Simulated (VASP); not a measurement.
# TiClO (Pmmn) in VASP: a series of runs

Runs on TiClO. Level: PBEsol. Tasks: single point.

Program: VASP 6.6.1. These are calculated values, not measurements. Logs are shortened: lines on timing, memory, paths and dates and some standing lists are left out, and cuts for length are marked.

## 1. The cell of the first run

Symmetry: Pmmn, No. 59, orthorhombic system. The conventional cell has a = 3.380 Å, b = 3.790 Å, c = 8.030 Å, α = 90.00°, β = 90.00°, γ = 90.00°. Within 2.6 Å of Ti (site symmetry mm2) lie 4 O at 1.95 to 2.26 Å and 2 Cl at 2.32 Å. Within 3.1 Å of Cl (site symmetry mm2) lie 2 Ti at 2.32 Å and 1 O at 3.09 Å. O (site symmetry mm2) has 4 Ti at 1.95 to 2.26 Å within 2.6 Å.

## 2. Single point, PBEsol

INCAR

```
PREC = Accurate
ENCUT = 520
EDIFF = 1E-6
ISMEAR = 1
SIGMA = 0.15
LREAL = False
LASPH = True
NELM = 100
ALGO = Normal
ISIF = 2
LWAVE = False
LCHARG = True
GGA = PS
LELF = True
LVHAR = True
NBANDS = 34
```

KPOINTS

```
Automatic mesh
0
Gamma
  2 2 1
```

POSCAR

```
TiClO
1.0
    3.3800000000      0.0000000000      0.0000000000
    0.0000000000      3.7900000000      0.0000000000
    0.0000000000      0.0000000000      8.0300000000
Ti Cl O
2 2 2
Direct
    0.0000000000      0.5000000000      0.1220000000
    0.5000000000      0.0000000000      0.8780000000
    0.5000000000      0.5000000000      0.3200000000
    0.0000000000      0.0000000000      0.6800000000
    0.5000000000      0.5000000000      0.9350000000
    0.0000000000      0.0000000000      0.0650000000
```

Potentials or basis: VASP PAW PBE potentials, release 64 (Ti_sv, Cl, O).

Launch:

```
$ cat potpaw_PBE.64/Ti_sv/POTCAR potpaw_PBE.64/Cl/POTCAR potpaw_PBE.64/O/POTCAR > POTCAR
$ mpirun -np 1 vasp_std > vasp.out
```

OUTCAR:

```text
PREC = Accurate
   ENCUT = 520
   EDIFF = 1E-6
   ISMEAR = 1
   LREAL = False
   LASPH = True
   NELM = 100
   ISIF = 2
   GGA = PS

 ion  position               nearest neighbor table
   1  0.000  0.500  0.122-   6 1.95   6 1.95   5 2.26   5 2.26   3 2.32   3 2.32
   2  0.500  0.000  0.878-   5 1.95   5 1.95   6 2.26   6 2.26   4 2.32   4 2.32
   3  0.500  0.500  0.320-   1 2.32   1 2.32
   4  0.000  0.000  0.680-   2 2.32   2 2.32
   5  0.500  0.500  0.935-   2 1.95   2 1.95   1 2.26   1 2.26
   6  0.000  0.000  0.065-   1 1.95   1 1.95   2 2.26   2 2.26

  LATTYP: Found a simple orthorhombic cell.
 ALAT       =     3.3800000000
 B/A-ratio  =     1.1213017751
 C/A-ratio  =     2.3757396450

  Lattice vectors:

 A1 = (   3.3800000000,   0.0000000000,   0.0000000000)
 A2 = (   0.0000000000,   3.7900000000,   0.0000000000)
 A3 = (   0.0000000000,   0.0000000000,   8.0300000000)

Analysis of symmetry for initial positions (statically):
=====================================================================
 Subroutine PRICEL returns:
 Original cell was already a primitive cell.

 Routine SETGRP: Setting up the symmetry group for a
 simple orthorhombic supercell.

 Subroutine GETGRP returns: Found  8 space group operations
 (whereof  4 operations were pure point group operations)
 out of a pool of  8 trial point group operations.

The static configuration has the point symmetry C_2v.
 The point group associated with its full space group is D_2h.

Analysis of symmetry for dynamics (positions and initial velocities):
=====================================================================
 Subroutine PRICEL returns:
 Original cell was already a primitive cell.

 Routine SETGRP: Setting up the symmetry group for a
 simple orthorhombic supercell.

 Subroutine GETGRP returns: Found  8 space group operations
 (whereof  4 operations were pure point group operations)
 out of a pool of  8 trial point group operations.

The dynamic configuration has the point symmetry C_2v.
 The point group associated with its full space group is D_2h.

 Subroutine INISYM returns: Found  8 space group operations
 (whereof  4 operations are pure point group operations),
 and found     1 'primitive' translations

----------------------------------------------------------------------------------------

                                     Primitive cell

  volume of cell :     102.8659

  direct lattice vectors                    reciprocal lattice vectors
     3.380000000  0.000000000  0.000000000     0.295857988  0.000000000  0.000000000
     0.000000000  3.790000000  0.000000000     0.000000000  0.263852243  0.000000000
     0.000000000  0.000000000  8.030000000     0.000000000  0.000000000  0.124533001

  length of vectors
     3.380000000  3.790000000  8.030000000     0.295857988  0.263852243  0.124533001

  position of ions in fractional coordinates (direct lattice)
     0.000000000  0.500000000  0.122000000
     0.500000000  0.000000000  0.878000000
     0.500000000  0.500000000  0.320000000
     0.000000000  0.000000000  0.680000000
     0.500000000  0.500000000  0.935000000
     0.000000000  0.000000000  0.065000000

  ion indices of the primitive-cell ions
   primitive index   ion index
                 1           1
                 2           2
                 3           3
                 4           4
                 5           5
                 6           6

----------------------------------------------------------------------------------------

 KPOINTS: Automatic mesh

Automatic generation of k-mesh.
 Grid dimensions read from file:
 generate k-points for:    2    2    1

 Generating k-lattice:

  Cartesian coordinates                     Fractional coordinates (reciprocal lattice)
     0.147928994  0.000000000  0.000000000     0.500000000  0.000000000  0.000000000
     0.000000000  0.131926121  0.000000000     0.000000000  0.500000000  0.000000000
     0.000000000  0.000000000  0.124533001     0.000000000  0.000000000  1.000000000

  Length of vectors
     0.147928994  0.131926121  0.124533001

  Shift w.r.t. Gamma in fractional coordinates (k-lattice)
     0.000000000  0.000000000  0.000000000

 Subroutine IBZKPT returns following result:
 ===========================================

 Found      4 irreducible k-points:

 Following reciprocal coordinates:
            Coordinates               Weight
  0.000000  0.000000  0.000000      1.000000
  0.500000  0.000000  0.000000      1.000000
  0.000000  0.500000  0.000000      1.000000
  0.500000  0.500000  0.000000      1.000000
   k-points           NKPTS =      4   k-points in BZ     NKDIM =      4   number of bands    NBANDS=     34
   number of dos      NEDOS =    301   number of ions     NIONS =      6
   total plane-waves  NPLWV =  47040
   dimension x,y,z NGX =    28 NGY =   28 NGZ =   60
   dimension x,y,z NGXF=    56 NGYF=   56 NGZF=  120
   ions per type =               2   2   2
   NGX,Y,Z   is equivalent  to a cutoff of  13.77, 12.28, 12.42 a.u.
   NGXF,Y,Z  is equivalent  to a cutoff of  27.54, 24.56, 24.84 a.u.
 SYSTEM =  unknown system
   PREC   = accura    normal or accurate (medium, high low for compatibility)
   ISTART =      0    job   : 0-new  1-cont  2-samecut
   ICHARG =      2    charge: 1-file 2-atom 10-const
   ISPIN  =      1    spin polarized calculation?
   LNONCOLLINEAR =      F non collinear calculations
   LSORBIT =      F    spin-orbit coupling
   LASPH  =      T    aspherical Exc in radial PAW
   ENCUT  =  520.0 eV  38.22 Ry    6.18 a.u.   6.28  7.05 14.93*2*pi/ulx,y,z
   NELM   =    100;   NELMIN=  2; NELMDL= -5     # of ELM steps
   EDIFF  = 0.1E-05   stopping-criterion for ELM
   LREAL  =      F    real-space projection
   EDIFFG = 0.1E-04   stopping-criterion for IOM
   NSW    =      0    number of steps for IOM
   IBRION =     -1    ionic relax: 0-MD 1-quasi-New 2-CG
   NFREE  =      0    steps in history (QN), initial steepest desc. (CG)
   ISIF   =      2    stress and relaxation
   ISYM   =      2    0-nonsym 1-usesym 2-fastsym
   POTIM  = 0.5000    time-step for ionic-motion
   TEBEG  =    0.0;   TEEND  =   0.0 temperature during run
   PSTRESS=    0.0 pullay stress
   NELECT =      50.0000    total number of electrons
   NUPDOWN=      -1.0000    fix difference up-down
   EMIN   =  10.00;   EMAX   =-10.00  energy-range for DOS
   EFERMI =   0.00;   METHOD = LEGACY
   ISMEAR =     1;   SIGMA  =   0.15  broadening in eV -4-tet -1-fermi 0-gaus
   EFERMI_NEDOS =   21; number of points for ismear=-14 and -15
   IALGO  =     38    algorithm
   IMIX   =      4    mixing-type and parameters
     AMIX     =   0.40;   BMIX     =  1.00
     AMIX_MAG =   1.60;   BMIX_MAG =  1.00
  volume/ion in A,a.u.               =      17.14       115.70
  Fermi-wavevector in a.u.,A,eV,Ry     =   1.287185  2.432427 22.542752  1.656846
  Thomas-Fermi vector in A             =   2.419215
   LORBIT       =      0    0 simple, 1 ext, 2 COOP (PROOUT), +10 PAW based schemes
   GGA     = PS    functional components
   LHFCALC =     F    Hartree Fock is set to
   AEXX    =    0.0000 exact exchange contribution
   IVDW    =     0    specifies the selected vdW correction
   LEPSILON=     F    determine dielectric tensor
   LRPA    =     F    only Hartree local field effects (RPA)
 non-spin polarized calculation
 Methfessel and Paxton  Order N= 1 SIGMA  =   0.15
  energy-cutoff  :      520.00
  volume of cell :      102.87
 maximum number of plane-waves:      2802
 NGX is ok and might be reduce to    28
   NGX = 13   NGY = 15   NGZ = 29

 number of electron      50.0000009 magnetization

 Free energy of the ion-electron system (eV)
  ---------------------------------------------------
  ext. energy  EPLUGINS =         0.00000000
  ---------------------------------------------------
  free energy    TOTEN  =       -45.07040245 eV

  energy without entropy =      -45.08747359  energy(sigma->0) =      -45.07609283

 E-fermi :   5.1307     XC(G=0):  -9.7294

 val. band max:        5.0293284766   @ k =   0.0000   0.0000   0.0000
 cond. band min:       5.3228892028   @ k =   0.0000   0.0000   0.0000
 fundamental gap:      0.2935607263
 Fermi energy:         5.1307385438

 k-point     1 :       0.0000    0.0000    0.0000
  band No.  band energies     occupation
      1     -52.8429      2.00000
      2     -52.8126      2.00000
      3     -29.4304      2.00000
      4     -29.3336      2.00000
      5     -29.1819      2.00000
      6     -29.1465      2.00000
[... 26 lines left out ...]
     33       7.5797     -0.00000
     34       7.6765     -0.00000

 k-point     2 :       0.5000    0.0000    0.0000
  band No.  band energies     occupation
      1     -52.8202      2.00000
      2     -52.8202      2.00000
      3     -29.3739      2.00000
      4     -29.3739      2.00000
      5     -29.2574      2.00000
      6     -29.2574      2.00000
[... 26 lines left out ...]
     33       7.9323     -0.00000
     34       7.9323     -0.00000

 k-point     3 :       0.0000    0.5000    0.0000
  band No.  band energies     occupation
      1     -52.8252      2.00000
      2     -52.8252      2.00000
      3     -29.5014      2.00000
      4     -29.5014      2.00000
      5     -29.1092      2.00000
      6     -29.1092      2.00000
[... 26 lines left out ...]
     33       8.0464     -0.00000
     34       8.0464     -0.00000

 k-point     4 :       0.5000    0.5000    0.0000
  band No.  band energies     occupation
      1     -52.8176      2.00000
      2     -52.8176      2.00000
      3     -29.4972      2.00000
      4     -29.4972      2.00000
      5     -29.2002      2.00000
      6     -29.2002      2.00000
[... 26 lines left out ...]
     33       8.4826      0.00000
     34       8.4826      0.00000

------------------------ aborting loop because EDIFF is reached ----------------------------------------

  FORCE on cell =-STRESS in cart. coord.  units (eV):
  Direction    XX          YY          ZZ          XY          YZ          ZX
  --------------------------------------------------------------------------------------
  -------------------------------------------------------------------------------------
  Total       -2.7165572     -3.6817872      0.6029748      0.0000000      0.0000000      0.0000000
  in kB      -42.3114568    -57.3452981      9.3915720      0.0000000      0.0000000      0.0000000
  external PRESSURE =     -30.0883943 kB  Pullay stress =       0.0000000 kB

 VOLUME and BASIS-vectors are now :
 -----------------------------------------------------------------------------
  energy-cutoff  :      520.00
  volume of cell :      102.87
      direct lattice vectors                 reciprocal lattice vectors
     3.380000000  0.000000000  0.000000000     0.295857988  0.000000000  0.000000000
     0.000000000  3.790000000  0.000000000     0.000000000  0.263852243  0.000000000
     0.000000000  0.000000000  8.030000000     0.000000000  0.000000000  0.124533001

 POSITION                                       TOTAL-FORCE (eV/Angst)
 -----------------------------------------------------------------------------------
      0.00000      1.89500      0.97966         0.000000      0.000000     -1.645259
      1.69000      0.00000      7.05034         0.000000      0.000000      1.645259
      1.69000      1.89500      2.56960         0.000000      0.000000      0.913507
      0.00000      0.00000      5.46040         0.000000      0.000000     -0.913507
      1.69000      1.89500      7.50805         0.000000      0.000000      0.456945
      0.00000      0.00000      0.52195         0.000000      0.000000     -0.456945
 -----------------------------------------------------------------------------------
    total drift:                                0.000000      0.000000      0.000000

  FREE ENERGIE OF THE ION-ELECTRON SYSTEM (eV)
  ---------------------------------------------------
  free  energy   TOTEN  =       -45.0704024484 eV

  energy  without entropy=      -45.0874735875  energy(sigma->0) =      -45.07609283
```

Wall time 39 s (1 thread of Intel Xeon 8259CL, shared host); peak memory 0.21 GiB.

Results:

| Item | Value |
| --- | --- |
| Free energy | -45.0704 eV |
| Pressure | -3.0 GPa |
| Largest force | 1.645 eV/Å |
| Band gap on the k mesh | zero (bands 25 and 26 overlap by 0.79 eV) |

Forces on the atoms (eV/Å):
```
Ti   0.000  0.000 -1.645
Ti   0.000  0.000  1.645
Cl   0.000  0.000  0.914
Cl   0.000  0.000 -0.914
O    0.000  0.000  0.457
O    0.000  0.000 -0.457
```

Levels at points of the mesh, in eV from the Fermi level:
| k point | band 21 | band 22 | band 23 | band 24 | band 25 | band 26 | band 27 | band 28 | band 29 | band 30 |
| --- | --- | --- | --- | --- | --- | --- | --- | --- | --- | --- |
| (0.00, 0.00, 0.00) | -4.21 | -4.09 | -3.90 | -3.51 | -0.26 | -0.10 | 0.19 | 0.75 | 1.57 | 1.72 |
| (0.50, 0.00, 0.00) | -4.19 | -4.19 | -3.96 | -3.96 | 0.35 | 0.35 | 0.96 | 0.96 | 1.08 | 1.08 |
| (0.00, 0.50, 0.00) | -4.40 | -4.40 | -4.17 | -4.17 | -0.18 | -0.18 | 1.28 | 1.28 | 1.37 | 1.37 |
| (0.50, 0.50, 0.00) | -4.94 | -4.94 | -4.36 | -4.36 | 0.61 | 0.61 | 1.03 | 1.03 | 1.49 | 1.49 |

Caveat: the k points lie up to 0.93 Å⁻¹ apart, too coarse for converged energies and pressures of a metal; the PAW data sets were made with another functional, which shifts forces and pressure a little; this functional lacks dispersion, which binds layers or chains, so the pressure and a relaxed spacing across them are unreliable; semilocal functionals often make such compounds metallic where correlation or magnetic order opens a gap, which also shifts bond lengths.

## 3. Single point, PBEsol

INCAR

```
ALGO = Normal
EDIFF = 1E-7
ENCUT = 520
GGA = PS
ISIF = 2
ISMEAR = 1
LASPH = T
LCHARG = F
LREAL = F
LWAVE = F
NBANDS = 34
NELM = 60
PREC = Accurate
SIGMA = 0.15
```

KPOINTS

```
k-points
0
Gamma
  4 3 2
```

POSCAR is that of step 2.

Potentials or basis: VASP PAW PBE potentials, release 64 (Ti_sv, Cl, O).

Launch:

```
$ cat potpaw_PBE.64/Ti_sv/POTCAR potpaw_PBE.64/Cl/POTCAR potpaw_PBE.64/O/POTCAR > POTCAR
$ mpirun -np 1 vasp_std > vasp.out
```

OUTCAR:

```text
EDIFF = 1E-7
   ENCUT = 520
   GGA = PS
   ISIF = 2
   ISMEAR = 1
   LASPH = T
   LREAL = F
   NELM = 60
   PREC = Accurate

 ion  position               nearest neighbor table
   1  0.000  0.500  0.122-   6 1.95   6 1.95   5 2.26   5 2.26   3 2.32   3 2.32
   2  0.500  0.000  0.878-   5 1.95   5 1.95   6 2.26   6 2.26   4 2.32   4 2.32
   3  0.500  0.500  0.320-   1 2.32   1 2.32
   4  0.000  0.000  0.680-   2 2.32   2 2.32
   5  0.500  0.500  0.935-   2 1.95   2 1.95   1 2.26   1 2.26
   6  0.000  0.000  0.065-   1 1.95   1 1.95   2 2.26   2 2.26
[... 640 lines left out ...]
  -------------------------------------------------------------------------------------
  Total       -2.6285770     -2.1496913      1.1996498      0.0000000      0.0000000      0.0000000
  in kB      -40.9411312    -33.4822959     18.6850225      0.0000000      0.0000000      0.0000000
  external PRESSURE =     -18.5794682 kB  Pullay stress =       0.0000000 kB

 VOLUME and BASIS-vectors are now :
 -----------------------------------------------------------------------------
  energy-cutoff  :      520.00
  volume of cell :      102.87
      direct lattice vectors                 reciprocal lattice vectors
     3.380000000  0.000000000  0.000000000     0.295857988  0.000000000  0.000000000
     0.000000000  3.790000000  0.000000000     0.000000000  0.263852243  0.000000000
     0.000000000  0.000000000  8.030000000     0.000000000  0.000000000  0.124533001

 POSITION                                       TOTAL-FORCE (eV/Angst)
 -----------------------------------------------------------------------------------
      0.00000      1.89500      0.97966         0.000000      0.000000     -2.099484
      1.69000      0.00000      7.05034         0.000000      0.000000      2.099484
      1.69000      1.89500      2.56960         0.000000      0.000000      1.067597
      0.00000      0.00000      5.46040         0.000000      0.000000     -1.067597
      1.69000      1.89500      7.50805         0.000000      0.000000      0.211226
      0.00000      0.00000      0.52195         0.000000      0.000000     -0.211226
 -----------------------------------------------------------------------------------
    total drift:                                0.000000      0.000000      0.000000

  FREE ENERGIE OF THE ION-ELECTRON SYSTEM (eV)
  ---------------------------------------------------
  free  energy   TOTEN  =       -44.8255968917 eV

  energy  without entropy=      -44.8207249530  energy(sigma->0) =      -44.82397291
```

OSZICAR:

```text
N       E                     dE             d eps       ncg     rms          rms(c)
DAV:   1     0.636313261387E+03    0.63631E+03   -0.24336E+04   816   0.156E+03
DAV:   2     0.439217779844E+02   -0.59239E+03   -0.56556E+03   856   0.468E+02
DAV:   3    -0.463968988793E+02   -0.90319E+02   -0.88615E+02  1232   0.171E+02
DAV:   4    -0.531067926558E+02   -0.67099E+01   -0.66764E+01  1272   0.428E+01
DAV:   5    -0.534839207065E+02   -0.37713E+00   -0.37702E+00  1142   0.793E+00    0.228E+01
DAV:   6    -0.451532611475E+02    0.83307E+01   -0.41470E+01  1142   0.555E+01    0.878E+00
DAV:   7    -0.449321339960E+02    0.22113E+00   -0.58923E+00  1074   0.191E+01    0.669E+00
DAV:   8    -0.448949141896E+02    0.37220E-01   -0.14768E+00   974   0.106E+01    0.242E+00
DAV:   9    -0.448291616187E+02    0.65753E-01   -0.23145E-01  1092   0.487E+00    0.834E-01
DAV:  10    -0.448258621427E+02    0.32995E-02   -0.24066E-02  1154   0.114E+00    0.426E-01
DAV:  11    -0.448257424011E+02    0.11974E-03   -0.26269E-03  1064   0.430E-01    0.213E-01
DAV:  12    -0.448255846016E+02    0.15780E-03   -0.23384E-03  1010   0.369E-01    0.687E-02
DAV:  13    -0.448255662613E+02    0.18340E-04   -0.24836E-04   936   0.117E-01    0.621E-02
DAV:  14    -0.448255749672E+02   -0.87059E-05   -0.45881E-05  1152   0.385E-02    0.231E-02
DAV:  15    -0.448255961284E+02   -0.21161E-04   -0.31631E-05   918   0.328E-02    0.901E-03
DAV:  16    -0.448255964993E+02   -0.37095E-06   -0.52453E-06  1070   0.138E-02    0.265E-03
DAV:  17    -0.448255969325E+02   -0.43320E-06   -0.79648E-07   828   0.651E-03    0.129E-03
DAV:  18    -0.448255968917E+02    0.40825E-07   -0.58149E-08   440   0.163E-03
   1 F= -.44825597E+02 E0= -.44823973E+02  d E =-.487194E-02
```

stdout:

```text
POSCAR found type information on POSCAR TiClO
 POSCAR found :  3 types and       6 ions
 scaLAPACK will be used
 -----------------------------------------------------------------------------
|                                                                             |
|                                                                             |
|     You enforced a specific xc type in the INCAR file but a different       |
|     I HOPE YOU KNOW WHAT YOU ARE DOING!                                     |
|                                                                             |
 -----------------------------------------------------------------------------

 LDA part: xc-table for (Slater+PW92), standard interpolation
 POSCAR, INCAR and KPOINTS ok, starting setup
 FFT: planning ... GRIDC
 FFT: planning ... GRID_SOFT
 FFT: planning ... GRID
 WAVECAR not read
 entering main loop
```

It took 85 s on 1 thread of Intel Xeon 8259CL, shared host; peak memory 0.22 GiB.

What came out:

| Property | Result |
| --- | --- |
| Free energy | -44.8256 eV |
| Pressure | -1.9 GPa |
| Largest force | 2.099 eV/Å |
| Band gap on the k mesh | zero (bands 25 and 26 overlap by 0.59 eV) |

Forces in eV/Å, atoms in the order of the input:
```
Ti   0.000  0.000 -2.099
Ti   0.000  0.000  2.099
Cl   0.000  0.000  1.068
Cl   0.000  0.000 -1.068
O    0.000  0.000  0.211
O    0.000  0.000 -0.211
```

Stress tensor (GPa, compression positive):
```
-4.09  0.00  0.00
 0.00 -3.35  0.00
 0.00  0.00  1.87
```

Caveat: the k points lie up to 0.55 Å⁻¹ apart, too coarse for converged energies and pressures of a metal; the PAW data sets were made with another functional, which shifts forces and pressure a little; this functional lacks dispersion, which binds layers or chains, so the pressure and a relaxed spacing across them are unreliable; semilocal functionals often make such compounds metallic where correlation or magnetic order opens a gap, which also shifts bond lengths.

The gap in the log of VASP goes by the Fermi energy; the results here count the filled bands.